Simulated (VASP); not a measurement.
# PdRh (R-3m) in VASP: single point with PBEsol

Aim: the single point of PdRh with PBEsol.

Program: VASP 6.6.1. These are calculated values, not measurements. Logs are shortened: lines on timing, memory, paths and dates and some standing lists are left out, and cuts for length are marked.

**1. The cell of the first run**

The structure is trigonal, space group R-3m (No. 166). Conventional cell: a = 2.708 Å, b = 2.708 Å, c = 13.236 Å, α = 90.00°, β = 90.00°, γ = 120.00°. Within 3.6 Å of Pd (site symmetry -3m) lie 6 Rh at 2.70 Å and 6 Pd at 2.71 Å. Rh (site symmetry -3m) has 6 Pd at 2.70 Å and 6 Rh at 2.71 Å within 3.6 Å.

**2. Single point, PBEsol**

INCAR

```
SYSTEM = PdRh
PREC     = Accurate       ! precision mode
ENCUT    = 520            ! plane-wave cutoff, eV
EDIFF    = 1E-6           ! SCF threshold, eV
ISMEAR   = -1             ! smearing method
SIGMA    = 0.05           ! smearing width, eV
LREAL    = .FALSE.        ! projectors in reciprocal space
LASPH    = .TRUE.         ! aspherical terms in the spheres
NELM     = 100            ! most SCF steps
ALGO     = Normal         ! electronic algorithm
ISIF     = 2              ! what is computed and relaxed
LWAVE    = .FALSE.        ! write WAVECAR
LCHARG   = .TRUE.         ! write CHGCAR
GGA      = PS             ! functional
LELF     = .TRUE.         ! ELF
LVHAR    = .TRUE.       
NBANDS   = 20             ! bands
```

KPOINTS

```
Automatic mesh
0
G
  17 17 17
  0 0 0
```

POSCAR

```
PdRh
1.0
    1.3540913043      0.7817849791      4.4118556450
   -1.3540913043      0.7817849791      4.4118556450
    0.0000000000     -1.5635699581      4.4118556450
Pd Rh
1 1
Direct
    0.0000000000      0.0000000000      0.0000000000
    0.5000000000      0.5000000000      0.5000000000
```

Potentials or basis: VASP PAW PBE potentials, release 64 (Pd, Rh_pv).

Command:

```sh
> cat potpaw_PBE.64/Pd/POTCAR potpaw_PBE.64/Rh_pv/POTCAR > POTCAR
> mpirun -np 1 vasp_std > vasp.out
```

OUTCAR:

```text
SYSTEM = PdRh
   PREC = Accurate
   ENCUT = 520
   EDIFF = 1E-6
   ISMEAR = -1
   LREAL = .FALSE.
   LASPH = .TRUE.
   NELM = 100
   ISIF = 2
   GGA = PS

 ion  position               nearest neighbor table
   1  0.000  0.000  0.000-   2 2.70   2 2.70   2 2.70   2 2.70   2 2.70   2 2.70
   2  0.500  0.500  0.500-   1 2.70   1 2.70   1 2.70   1 2.70   1 2.70   1 2.70

  LATTYP: Found a trigonal (rhomboedric) cell.
 ALAT       =     4.6807287089
 COS(alpha) =     0.8326217769

  Lattice vectors:

 A1 = (   1.3540913043,   0.7817849791,   4.4118556450)
 A2 = (  -1.3540913043,   0.7817849791,   4.4118556450)
 A3 = (   0.0000000000,  -1.5635699581,   4.4118556450)

Analysis of symmetry for initial positions (statically):
=====================================================================
 Subroutine PRICEL returns:
 Original cell was already a primitive cell.

 Routine SETGRP: Setting up the symmetry group for a
 trigonal (rhombohedral) supercell.

 Subroutine GETGRP returns: Found 12 space group operations
 (whereof 12 operations were pure point group operations)
 out of a pool of 12 trial point group operations.

The static configuration has the point symmetry D_3d.

Analysis of symmetry for dynamics (positions and initial velocities):
=====================================================================
 Subroutine PRICEL returns:
 Original cell was already a primitive cell.

 Routine SETGRP: Setting up the symmetry group for a
 trigonal (rhombohedral) supercell.

 Subroutine GETGRP returns: Found 12 space group operations
 (whereof 12 operations were pure point group operations)
 out of a pool of 12 trial point group operations.

The dynamic configuration has the point symmetry D_3d.

 Subroutine INISYM returns: Found 12 space group operations
 (whereof 12 operations are pure point group operations),
 and found     1 'primitive' translations

----------------------------------------------------------------------------------------

                                     Primitive cell

  volume of cell :      28.0226

  direct lattice vectors                    reciprocal lattice vectors
     1.354091304  0.781784979  4.411855645     0.369251319  0.213187348  0.075553998
    -1.354091304  0.781784979  4.411855645    -0.369251319  0.213187348  0.075553998
     0.000000000 -1.563569958  4.411855645     0.000000000 -0.426374697  0.075553998

  length of vectors
     4.680728709  4.680728709  4.680728709     0.433017077  0.433017077  0.433017077

  position of ions in fractional coordinates (direct lattice)
     0.000000000  0.000000000  0.000000000
     0.500000000  0.500000000  0.500000000

  ion indices of the primitive-cell ions
   primitive index   ion index
                 1           1
                 2           2

----------------------------------------------------------------------------------------

 KPOINTS: Automatic mesh

Automatic generation of k-mesh.
 Grid dimensions read from file:
 generate k-points for:   17   17   17

 Generating k-lattice:

  Cartesian coordinates                     Fractional coordinates (reciprocal lattice)
     0.021720666  0.012540432  0.004444353     0.058823529 -0.000000000  0.000000000
    -0.021720666  0.012540432  0.004444353    -0.000000000  0.058823529  0.000000000
     0.000000000 -0.025080865  0.004444353     0.000000000  0.000000000  0.058823529

  Length of vectors
     0.025471593  0.025471593  0.025471593

  Shift w.r.t. Gamma in fractional coordinates (k-lattice)
     0.000000000  0.000000000  0.000000000

 Subroutine IBZKPT returns following result:
 ===========================================

 Found    489 irreducible k-points:

 Following reciprocal coordinates:
            Coordinates               Weight
  0.000000  0.000000  0.000000      1.000000
  0.058824 -0.000000 -0.000000      6.000000
  0.117647 -0.000000 -0.000000      6.000000
  0.176471 -0.000000  0.000000      6.000000
  0.235294 -0.000000 -0.000000      6.000000
  0.294118 -0.000000  0.000000      6.000000
[... 16 lines left out ...]
 -0.176471  0.058824  0.000000     12.000000
 -0.117647  0.058824  0.000000     12.000000
 [... further k-points ...]
   k-points           NKPTS =    489   k-points in BZ     NKDIM =    489   number of bands    NBANDS=     20
   number of dos      NEDOS =    301   number of ions     NIONS =      2
   total plane-waves  NPLWV =  46656
   dimension x,y,z NGX =    36 NGY =   36 NGZ =   36
   dimension x,y,z NGXF=    72 NGYF=   72 NGZF=   72
   ions per type =               1   1
   NGX,Y,Z   is equivalent  to a cutoff of  12.79, 12.79, 12.79 a.u.
   NGXF,Y,Z  is equivalent  to a cutoff of  25.57, 25.57, 25.57 a.u.
 SYSTEM =  PdRh
   PREC   = accura    normal or accurate (medium, high low for compatibility)
   ISTART =      0    job   : 0-new  1-cont  2-samecut
   ICHARG =      2    charge: 1-file 2-atom 10-const
   ISPIN  =      1    spin polarized calculation?
   LNONCOLLINEAR =      F non collinear calculations
   LSORBIT =      F    spin-orbit coupling
   LASPH  =      T    aspherical Exc in radial PAW
   ENCUT  =  520.0 eV  38.22 Ry    6.18 a.u.   8.70  8.70  8.70*2*pi/ulx,y,z
   NELM   =    100;   NELMIN=  2; NELMDL= -5     # of ELM steps
   EDIFF  = 0.1E-05   stopping-criterion for ELM
   LREAL  =      F    real-space projection
   EDIFFG = 0.1E-04   stopping-criterion for IOM
   NSW    =      0    number of steps for IOM
   IBRION =     -1    ionic relax: 0-MD 1-quasi-New 2-CG
   NFREE  =      0    steps in history (QN), initial steepest desc. (CG)
   ISIF   =      2    stress and relaxation
   ISYM   =      2    0-nonsym 1-usesym 2-fastsym
   POTIM  = 0.5000    time-step for ionic-motion
   TEBEG  =    0.0;   TEEND  =   0.0 temperature during run
   PSTRESS=    0.0 pullay stress
   NELECT =      25.0000    total number of electrons
   NUPDOWN=      -1.0000    fix difference up-down
   EMIN   =  10.00;   EMAX   =-10.00  energy-range for DOS
   EFERMI =   0.00;   METHOD = LEGACY
   ISMEAR =    -1;   SIGMA  =   0.05  broadening in eV -4-tet -1-fermi 0-gaus
   EFERMI_NEDOS =   21; number of points for ismear=-14 and -15
   IALGO  =     38    algorithm
   IMIX   =      4    mixing-type and parameters
     AMIX     =   0.40;   BMIX     =  1.00
     AMIX_MAG =   1.60;   BMIX_MAG =  1.00
  volume/ion in A,a.u.               =      14.01        94.55
  Fermi-wavevector in a.u.,A,eV,Ry     =   1.575986  2.978181 33.793204  2.483730
  Thomas-Fermi vector in A             =   2.676887
   LORBIT       =      0    0 simple, 1 ext, 2 COOP (PROOUT), +10 PAW based schemes
   GGA     = PS    functional components
   LHFCALC =     F    Hartree Fock is set to
   AEXX    =    0.0000 exact exchange contribution
   IVDW    =     0    specifies the selected vdW correction
   LEPSILON=     F    determine dielectric tensor
   LRPA    =     F    only Hartree local field effects (RPA)
 non-spin polarized calculation
  energy-cutoff  :      520.00
  volume of cell :       28.02
 maximum number of plane-waves:       769
   NGX = 17   NGY = 17   NGZ = 17

 number of electron      25.0000003 magnetization

 Free energy of the ion-electron system (eV)
  ---------------------------------------------------
  ext. energy  EPLUGINS =         0.00000000
  ---------------------------------------------------
  free energy    TOTEN  =       -13.94611410 eV

  energy without entropy =      -13.91680806  energy(sigma->0) =      -13.93146108

 E-fermi :  11.0191     XC(G=0): -13.9014

 val. band max:       11.0189081775   @ k =  -0.4118   0.4706   0.2353
 cond. band min:      11.0193008859   @ k =  -0.1765   0.4706   0.1176
 fundamental gap:      0.0003927085
 Fermi energy:        11.0190646336

 k-point     1 :       0.0000    0.0000    0.0000
  band No.  band energies     occupation
      1     -35.3658      2.00000
      2     -35.1508      2.00000
      3     -35.1508      2.00000
      4       3.1806      2.00000
      5       5.0685      2.00000
      6       7.7051      2.00000
[... 12 lines left out ...]
     19      32.1195      0.00000
     20      32.1203      0.00000

 k-point     2 :       0.0588   -0.0000   -0.0000
  band No.  band energies     occupation
      1     -35.3635      2.00000
      2     -35.1689      2.00000
      3     -35.1551      2.00000
      4       3.3039      2.00000
      5       5.1633      2.00000
      6       7.6411      2.00000
[... 12 lines left out ...]
     19      31.5567      0.00000
     20      32.0622      0.00000

 k-point     3 :       0.1176   -0.0000   -0.0000
  band No.  band energies     occupation
      1     -35.3570      2.00000
      2     -35.2206      2.00000
      3     -35.1675      2.00000
      4       3.6618      2.00000
      5       5.4316      2.00000
      6       7.4629      2.00000
[... 12 lines left out ...]
     19      30.3554      0.00000
     20      30.9143      0.00000

 k-point     4 :       0.1765   -0.0000    0.0000
  band No.  band energies     occupation
      1     -35.3470      2.00000
      2     -35.2983      2.00000
      3     -35.1861      2.00000
      4       4.2126      2.00000
      5       5.8126      2.00000
      6       7.2283      2.00000
[... 12 lines left out ...]
     19      29.4857      0.00000
     20      29.8962      0.00000

 k-point     5 :       0.2353   -0.0000   -0.0000
  band No.  band energies     occupation
      1     -35.3912      2.00000
      2     -35.3350      2.00000
      3     -35.2086      2.00000
      4       4.8691      2.00000
      5       6.1456      2.00000
      6       7.0572      2.00000
[... 12 lines left out ...]
     19      29.3916      0.00000
     20      30.2308      0.00000
[... 353 lines left out ...]
      6       6.7875      2.00000
[... 12 lines left out ...]
     19      27.9039      0.00000
     20      28.7864      0.00000

 k-point    22 :      -0.2353    0.0588   -0.0000
  band No.  band energies     occupation
      1     -35.4425      2.00000
      2     -35.3275      2.00000
      3     -35.2277      2.00000
      4       5.2247      2.00000
      5       6.2241      2.00000
      6       6.9047      2.00000
[... 12 lines left out ...]
     19      28.4342      0.00000
     20      29.1151      0.00000

 k-point    23 :      -0.1765    0.0588    0.0000
  band No.  band energies     occupation
      1     -35.3504      2.00000
      2     -35.3397      2.00000
      3     -35.2029      2.00000
      4       4.5811      2.00000
      5       6.0376      2.00000
      6       7.0344      2.00000
[... 12 lines left out ...]
     19      28.8272      0.00000
     20      29.0682      0.00000

 k-point    24 :      -0.1176    0.0588    0.0000
  band No.  band energies     occupation
      1     -35.3507      2.00000
      2     -35.2668      2.00000
      3     -35.1807      2.00000
      4       3.9784      2.00000
      5       5.6634      2.00000
      6       7.2844      2.00000
[... 12 lines left out ...]
     19      29.3864      0.00000
     20      29.9186      0.00000

 [... further k-points ...]

------------------------ aborting loop because EDIFF is reached ----------------------------------------

  FORCE on cell =-STRESS in cart. coord.  units (eV):
  Direction    XX          YY          ZZ          XY          YZ          ZX
  --------------------------------------------------------------------------------------
  -------------------------------------------------------------------------------------
  Total       -0.0366739     -0.0366739     -0.0255504     -0.0000000     -0.0000000      0.0000000
  in kB       -2.0968125     -2.0968125     -1.4608350     -0.0000000     -0.0000000      0.0000000
  external PRESSURE =      -1.8848200 kB  Pullay stress =       0.0000000 kB

 VOLUME and BASIS-vectors are now :
 -----------------------------------------------------------------------------
  energy-cutoff  :      520.00
  volume of cell :       28.02
      direct lattice vectors                 reciprocal lattice vectors
     1.354091304  0.781784979  4.411855645     0.369251319  0.213187348  0.075553998
    -1.354091304  0.781784979  4.411855645    -0.369251319  0.213187348  0.075553998
     0.000000000 -1.563569958  4.411855645     0.000000000 -0.426374697  0.075553998

 POSITION                                       TOTAL-FORCE (eV/Angst)
 -----------------------------------------------------------------------------------
      0.00000      0.00000      0.00000        -0.000000      0.000000      0.000000
      0.00000      0.00000      6.61778         0.000000     -0.000000     -0.000000
 -----------------------------------------------------------------------------------
    total drift:                                0.000000     -0.000000      0.000000

  FREE ENERGIE OF THE ION-ELECTRON SYSTEM (eV)
  ---------------------------------------------------
  free  energy   TOTEN  =       -13.9461140986 eV

  energy  without entropy=      -13.9168080560  energy(sigma->0) =      -13.93146108
```

Run time: 10 min. Hardware: 1 thread of AMD EPYC 7R43 (Zen 3), shared host; peak memory 0.39 GiB.

Results:

```
Free energy : -13.9461 eV
Pressure    : -0.2 GPa
```

Levels at points of the mesh, in eV from the Fermi level:
| k point | band 8 | band 9 | band 10 | band 11 | band 12 | band 13 | band 14 | band 15 | band 16 | band 17 |
| --- | --- | --- | --- | --- | --- | --- | --- | --- | --- | --- |
| (0.00, 0.00, 0.00) | -3.10 | -3.03 | -3.03 | -1.24 | -1.24 | 0.31 | 0.31 | 0.70 | 8.03 | 15.83 |

Caveat: the PAW data sets were made with another functional, which shifts forces and pressure a little.
